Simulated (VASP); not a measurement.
# Lattice of CrB2 across functionals and dispersion corrections, part 2 of 8

Aim: relax CrB2 at several levels and hold each cell against experiment. The start is a cell from a database of measured crystal structures.

VASP 6.6.1, plane waves and PAW; the level of theory is named at each step.

Still holding for the runs below: A U on the itinerant d states of such a compound is hard to justify; it moves the bands at the Fermi level and favours large moments.

So far. Step 2 (Magnetic order: ferromagnetic): The run ends ferromagnetic with a largest moment of 2.58 μB, and the mesh shows no gap.

### Step 3. Magnetic order: antiferromagnetic, q = (0, 0, 1/2)

This step: LDA, DFT+U (Cr d 4 eV), spin-polarised from an antiferromagnetic start; plane waves and PAW (Cr_pv, B) (VASP 6.6.1).

System of this step: CrB2. Symmetry: P6/mmm, No. 191, hexagonal system. The conventional cell has a = 2.970 Å, b = 2.970 Å, c = 3.070 Å, α = 90.00°, β = 90.00°, γ = 120.00°. Nearest to Cr lie 12 B at 2.30 Å. Nearest to B lie 3 B at 1.71 Å and 6 Cr at 2.30 Å. Farther neighbours are not listed.

Next, a pattern with opposite moments, which needs a doubled cell; q is given in the reciprocal vectors of the primitive cell.

The input, INCAR:

```
SYSTEM = CrB2
PREC = Accurate
ENCUT = 420
EDIFF = 1E-06
NELM = 100
ISMEAR = -1
SIGMA = 0.05
LREAL = .FALSE.
ALGO = Normal
GGA = CA
NBANDS = 27
ISPIN = 2
MAGMOM = 3 -3 0 0 0 0
LDAU = .TRUE.
LDAUTYPE = 2
LDAUL = 2 -1
LDAUU = 4 0
LDAUJ = 0 0
LDAUPRINT = 1
LASPH = .TRUE.
LMAXMIX = 4
LORBIT = 11
LWAVE = .FALSE.
LCHARG = .FALSE.
KPAR = 8
ISIF = 2
```

The input, POSCAR:

```
CrB2
1.0
    2.9700000000      0.0000000000      0.0000000000
   -1.4850000000      2.5720954492      0.0000000000
    0.0000000000      0.0000000000      6.1400000000
Cr B
2 4
Direct
    0.0000000000      0.0000000000      0.0000000000
    0.0000000000      0.0000000000      0.5000000000
    0.3333333333      0.6666666667      0.2500000000
    0.3333333333      0.6666666667      0.7500000000
    0.6666666667      0.3333333333      0.2500000000
    0.6666666667      0.3333333333      0.7500000000
```

The input, KPOINTS:

```
Automatic mesh
0
Gamma
9 9 4
0 0 0
```

Potentials, in the order of the species: Cr_pv and B (PBE family, release 64).

The run is started by

```
$ mpirun -np 8 vasp_std
```

Output:

```text
[banner, memory and clock lines left out]
running    8 mpi-ranks, on    1 nodes
 distrk:  each k-point on    1 cores,    8 groups
 distr:  one band on    1 cores,    1 groups

 POSCAR found type information on POSCAR CrB
 POSCAR found :  2 types and       6 ions
 [... a notice as in an earlier step ...]

 [... a notice as in an earlier step ...]

 LDA part: xc-table for (Slater(with rela. corr.)+CA(PZ))
 , standard interpolation
 POSCAR, INCAR and KPOINTS ok, starting setup
 FFT: planning ... GRIDC
 FFT: planning ... GRID_SOFT
 FFT: planning ... GRID
 WAVECAR not read
 entering main loop
       N       E                     dE             d eps       ncg     rms          rms(c)
DAV:   1     0.317074263848E+03    0.31707E+03   -0.16711E+04  3928   0.125E+03
DAV:   2    -0.357301227182E+02   -0.35280E+03   -0.34028E+03  3915   0.399E+02
DAV:   3    -0.551444643980E+02   -0.19414E+02   -0.18947E+02  4778   0.984E+01
DAV:   4    -0.555520637144E+02   -0.40760E+00   -0.40434E+00  4688   0.132E+01
DAV:   5    -0.555636203000E+02   -0.11557E-01   -0.11549E-01  5251   0.211E+00    0.341E+01
DAV:   6    -0.496236546324E+02    0.59400E+01   -0.12966E+02  4763   0.936E+01    0.286E+01
DAV:   7    -0.445204451671E+02    0.51032E+01   -0.47293E+01  4352   0.663E+01    0.948E+00
DAV:   8    -0.448909177626E+02   -0.37047E+00   -0.23579E+00  4702   0.930E+00    0.480E+00
DAV:   9    -0.449452266433E+02   -0.54309E-01   -0.57299E-01  5161   0.610E+00    0.223E+00
DAV:  10    -0.449872401360E+02   -0.42013E-01   -0.17457E-01  4676   0.405E+00    0.134E+00
DAV:  11    -0.449938911751E+02   -0.66510E-02   -0.15538E-02  5119   0.905E-01    0.546E-01
DAV:  12    -0.449970594709E+02   -0.31683E-02   -0.62039E-03  5012   0.519E-01    0.226E-01
DAV:  13    -0.449973279777E+02   -0.26851E-03   -0.93367E-04  4816   0.218E-01    0.104E-01
DAV:  14    -0.449974341675E+02   -0.10619E-03   -0.10476E-04  4632   0.832E-02    0.523E-02
DAV:  15    -0.449974579579E+02   -0.23790E-04   -0.26823E-05  5060   0.354E-02    0.171E-02
DAV:  16    -0.449974618932E+02   -0.39353E-05   -0.40868E-06  4580   0.152E-02    0.830E-03
DAV:  17    -0.449974615559E+02    0.33734E-06   -0.16367E-06  3412   0.113E-02
   1 F= -.44997462E+02 E0= -.44989073E+02  d E =-.167768E-01  mag=     0.0000
```

Wall time 14 s (8 MPI ranks of AMD EPYC 7R43, shared host); peak memory 1.2 GiB; 1.8 min of CPU time.

OUTCAR, selected parts (step 3):

```text
  LATTYP: Found a hexagonal cell.
 ALAT       =     2.9700000000
 C/A-ratio  =     2.0673400673

The static configuration has the point symmetry D_6h.

 Found     36 irreducible k-points:

   k-points           NKPTS =     36   k-points in BZ     NKDIM =     36   number of bands    NBANDS=     27

   dimension x,y,z NGX =    20 NGY =   20 NGZ =   42
   dimension x,y,z NGXF=    40 NGYF=   40 NGZF=   84

   ENCUT  =  420.0 eV  30.87 Ry    5.56 a.u.   4.96  4.96 10.26*2*pi/ulx,y,z

   NELECT =      36.0000    total number of electrons

atom =   1  type =  1  l = 2

 onsite density matrix

spin component  1

  0.8153 -0.0000 -0.0000 -0.0000  0.0000
 -0.0000  0.5190 -0.0000 -0.0000  0.0000
 -0.0000 -0.0000  0.8913 -0.0000 -0.0000
 -0.0000 -0.0000 -0.0000  0.5190 -0.0000
  0.0000  0.0000 -0.0000 -0.0000  0.8153

spin component  2

  0.1573  0.0000  0.0000  0.0000  0.0000
  0.0000  0.2144  0.0000 -0.0000 -0.0000
  0.0000  0.0000  0.0786  0.0000 -0.0000
  0.0000 -0.0000  0.0000  0.2144  0.0000
  0.0000 -0.0000 -0.0000  0.0000  0.1573

 occupancies and eigenvectors

  o =  0.0786  v =  0.0000  0.0000  0.0000  0.0000  0.0000 -0.0000 -0.0000  1.0000 -0.0000  0.0000      0.0000  0.0000  0.0000  0.0000  0.0000  0.0000  0.0000  0.0000  0.0000  0.0000
  o =  0.1573  v =  0.0000  0.0000  0.0000  0.0000  0.0000  0.0138  0.0000  0.0000 -0.0000 -0.9999      0.0000  0.0000  0.0000  0.0000  0.0000  0.0000  0.0000  0.0000  0.0000  0.0000
  o =  0.1573  v =  0.0000  0.0000  0.0000  0.0000  0.0000  0.9999 -0.0000 -0.0000 -0.0000  0.0138      0.0000  0.0000  0.0000  0.0000  0.0000  0.0000  0.0000  0.0000  0.0000  0.0000
  o =  0.2144  v =  0.0000  0.0000  0.0000  0.0000  0.0000 -0.0000 -1.0000 -0.0000  0.0000 -0.0000      0.0000  0.0000  0.0000  0.0000  0.0000  0.0000  0.0000  0.0000  0.0000  0.0000
  o =  0.2144  v =  0.0000  0.0000  0.0000  0.0000  0.0000  0.0000  0.0000  0.0000  1.0000 -0.0000      0.0000  0.0000  0.0000  0.0000  0.0000  0.0000  0.0000  0.0000  0.0000  0.0000
  o =  0.5190  v =  0.0000  1.0000  0.0000 -0.0000 -0.0000  0.0000  0.0000  0.0000  0.0000  0.0000      0.0000  0.0000  0.0000  0.0000  0.0000  0.0000  0.0000  0.0000  0.0000  0.0000
  o =  0.5190  v =  0.0000 -0.0000 -0.0000 -1.0000 -0.0000  0.0000  0.0000  0.0000  0.0000  0.0000      0.0000  0.0000  0.0000  0.0000  0.0000  0.0000  0.0000  0.0000  0.0000  0.0000
  o =  0.8153  v =  1.0000  0.0000  0.0000  0.0000  0.0000  0.0000  0.0000  0.0000  0.0000  0.0000      0.0000  0.0000  0.0000  0.0000  0.0000  0.0000  0.0000  0.0000  0.0000  0.0000
  o =  0.8153  v =  0.0000  0.0000  0.0000 -0.0000  1.0000  0.0000  0.0000  0.0000  0.0000  0.0000      0.0000  0.0000  0.0000  0.0000  0.0000  0.0000  0.0000  0.0000  0.0000  0.0000
  o =  0.8913  v =  0.0000 -0.0000  1.0000 -0.0000 -0.0000  0.0000  0.0000  0.0000  0.0000  0.0000      0.0000  0.0000  0.0000  0.0000  0.0000  0.0000  0.0000  0.0000  0.0000  0.0000

atom =   2  type =  1  l = 2

 onsite density matrix

spin component  1

  0.1573  0.0000 -0.0000 -0.0000 -0.0000
  0.0000  0.2144  0.0000 -0.0000  0.0000
 -0.0000  0.0000  0.0786 -0.0000 -0.0000
 -0.0000 -0.0000 -0.0000  0.2144 -0.0000
 -0.0000  0.0000 -0.0000 -0.0000  0.1573

spin component  2

  0.8153 -0.0000  0.0000 -0.0000  0.0000
 -0.0000  0.5190 -0.0000  0.0000  0.0000
  0.0000 -0.0000  0.8913  0.0000 -0.0000
 -0.0000  0.0000  0.0000  0.5190  0.0000
  0.0000  0.0000 -0.0000  0.0000  0.8153

 occupancies and eigenvectors

  o =  0.0786  v = -0.0000 -0.0000 -1.0000  0.0000 -0.0000  0.0000  0.0000  0.0000  0.0000  0.0000      0.0000  0.0000  0.0000  0.0000  0.0000  0.0000  0.0000  0.0000  0.0000  0.0000
  o =  0.1573  v =  0.0353  0.0000 -0.0000  0.0000  0.9994  0.0000  0.0000  0.0000  0.0000  0.0000      0.0000  0.0000  0.0000  0.0000  0.0000  0.0000  0.0000  0.0000  0.0000  0.0000
  o =  0.1573  v =  0.9994 -0.0000  0.0000  0.0000 -0.0353  0.0000  0.0000  0.0000  0.0000  0.0000      0.0000  0.0000  0.0000  0.0000  0.0000  0.0000  0.0000  0.0000  0.0000  0.0000
  o =  0.2144  v = -0.0000 -1.0000  0.0000 -0.0000  0.0000  0.0000  0.0000  0.0000  0.0000  0.0000      0.0000  0.0000  0.0000  0.0000  0.0000  0.0000  0.0000  0.0000  0.0000  0.0000
  o =  0.2144  v = -0.0000 -0.0000  0.0000  1.0000 -0.0000  0.0000  0.0000  0.0000  0.0000  0.0000      0.0000  0.0000  0.0000  0.0000  0.0000  0.0000  0.0000  0.0000  0.0000  0.0000
  o =  0.5190  v =  0.0000  0.0000  0.0000  0.0000  0.0000  0.0000 -1.0000  0.0000  0.0000  0.0000      0.0000  0.0000  0.0000  0.0000  0.0000  0.0000  0.0000  0.0000  0.0000  0.0000
  o =  0.5190  v =  0.0000  0.0000  0.0000  0.0000  0.0000  0.0000 -0.0000  0.0000 -1.0000  0.0000      0.0000  0.0000  0.0000  0.0000  0.0000  0.0000  0.0000  0.0000  0.0000  0.0000
  o =  0.8153  v =  0.0000  0.0000  0.0000  0.0000  0.0000  1.0000  0.0000  0.0000  0.0000  0.0000      0.0000  0.0000  0.0000  0.0000  0.0000  0.0000  0.0000  0.0000  0.0000  0.0000
  o =  0.8153  v =  0.0000  0.0000  0.0000  0.0000  0.0000  0.0000 -0.0000 -0.0000 -0.0000 -1.0000      0.0000  0.0000  0.0000  0.0000  0.0000  0.0000  0.0000  0.0000  0.0000  0.0000
  o =  0.8913  v =  0.0000  0.0000  0.0000  0.0000  0.0000  0.0000 -0.0000 -1.0000 -0.0000  0.0000      0.0000  0.0000  0.0000  0.0000  0.0000  0.0000  0.0000  0.0000  0.0000  0.0000

 E-fermi :   9.7146

 spin component 1
 k-point     1 :       0.0000    0.0000    0.0000
  band No.  band energies     occupation
    ...
     15       8.0959      1.00000
     16       9.2308      0.99994
     17       9.2308      0.99994
     18       9.2841      0.99982
     19       9.2841      0.99982
     20      11.3315      0.00000
     21      11.3358      0.00000
     22      11.3358      0.00000
     23      13.5227      0.00000
     24      13.5227      0.00000
    ...

 k-point     2 :       0.1111   -0.0000    0.0000
  band No.  band energies     occupation
    ...
     13       6.8293      1.00000
     14       7.2174      1.00000
     15       7.4491      1.00000
     16       8.6237      1.00000
     17       9.0913      1.00000
     18       9.7711      0.24401
     19       9.8319      0.08730
     20      11.3468      0.00000
     21      11.7647      0.00000
     22      11.8995      0.00000
    ...

 k-point     3 :       0.2222   -0.0000    0.0000
  band No.  band energies     occupation
    ...
     13       6.0778      1.00000
     14       6.1381      1.00000
     15       6.8733      1.00000
     16       7.5975      1.00000
     17       8.7671      1.00000
     18       9.9558      0.00796
     19      10.8362      0.00000
     20      10.8454      0.00000
     21      12.2317      0.00000
     22      12.7417      0.00000
    ...

 k-point     4 :       0.3333    0.0000    0.0000
  band No.  band energies     occupation
    ...
     13       5.7977      1.00000
     14       6.2149      1.00000
     15       6.5677      1.00000
     16       7.1080      1.00000
     17       8.5716      1.00000
     18       9.9155      0.01766
     19       9.9371      0.01154
     20      11.8857      0.00000
     21      12.6545      0.00000
     22      13.1227      0.00000
    ...

  Total        2.0536236      2.0536236      0.2802562      0.0000000      0.0000000     -0.0000000
  in kB       70.1486832     70.1486832      9.5731280      0.0000000      0.0000000     -0.0000000
  external PRESSURE =      49.9568315 kB  Pullay stress =       0.0000000 kB

  energy-cutoff  :      420.00
  volume of cell :       46.90
      direct lattice vectors                 reciprocal lattice vectors
     2.970000000  0.000000000  0.000000000     0.336700337  0.194394030  0.000000000
    -1.485000000  2.572095449  0.000000000     0.000000000  0.388788060  0.000000000
     0.000000000  0.000000000  6.140000000     0.000000000  0.000000000  0.162866450

 POSITION                                       TOTAL-FORCE (eV/Angst)
 -----------------------------------------------------------------------------------
      0.00000      0.00000      0.00000         0.000000     -0.000000     -0.000000
      0.00000      0.00000      3.07000         0.000000     -0.000000      0.000000
     -0.00000      1.71473      1.53500        -0.000000     -0.000000     -0.000000
     -0.00000      1.71473      4.60500        -0.000000     -0.000000     -0.000000
      1.48500      0.85737      1.53500        -0.000000      0.000000      0.000000
      1.48500      0.85737      4.60500         0.000000      0.000000     -0.000000
 -----------------------------------------------------------------------------------
    total drift:                               -0.000000      0.000000      0.000000

  FREE ENERGIE OF THE ION-ELECTRON SYSTEM (eV)
  ---------------------------------------------------
  free  energy   TOTEN  =       -44.9974615559 eV

  energy  without entropy=      -44.9806847860  energy(sigma->0) =      -44.98907317

 total charge
# of ion       s       p       d       tot
------------------------------------------
    1        0.271   6.363   4.345  10.979
    2        0.271   6.363   4.345  10.979
    3        0.684   1.366   0.000   2.050
    4        0.684   1.366   0.000   2.050
    5        0.684   1.366   0.000   2.050
    6        0.684   1.366   0.000   2.050
--------------------------------------------------
tot          3.279  18.190   8.689  30.158

 magnetization (x)
# of ion       s       p       d       tot
------------------------------------------
    1        0.014   0.015   2.730   2.759
    2       -0.014  -0.015  -2.730  -2.759
    3        0.000   0.000   0.000   0.000
    4        0.000   0.000   0.000   0.000
    5        0.000   0.000   0.000   0.000
    6        0.000   0.000   0.000   0.000
--------------------------------------------------
tot          0.000   0.000   0.000   0.000

[... 1 part as in an earlier step ...]

[... 6 further parts left out ...]
```

At this level the cell is under a pressure of 5.0 GPa, so at these settings it is away from equilibrium.

This step gave:

- electrons: 36
- bands: 27
- irreducible k-points: 36
- free energy (TOTEN): -45.00 eV
- energy at zero smearing: -44.99 eV
- Fermi energy: 9.715 eV
- pressure: 4.996 GPa

Spin moment in the PAW sphere by atom:

```csv
atom,spin moment in the PAW sphere (μB)
Cr1,2.76
Cr2,-2.76
B3,0.00
B4,0.00
B5,0.00
B6,0.00
```

The energy lies -11.5 meV an atom from the first pattern. The run ends antiferromagnetic with a largest moment of 2.76 μB, and the mesh shows no gap.

[end of part 2 of 8]

[Lines on the potential files, build, host, timing and source positions are cut from VASP's logs without a mark.]

[Logs are printed without paths, hosts, clocks, repeated set-up lines and the standing remarks that a program may print on its own settings, such as how far it seeks lower states.]

[Hosts, paths, dates, database ids (printed as entryN), source tags and the programs' standing remarks are cut or masked in the printed files.]

[A measured line is paired with the nearest computed mode of its activity, which favours agreement.]

[In band tables of VASP the shares of atoms and orbitals are scaled to a sum of 1 inside the atoms' spheres.]
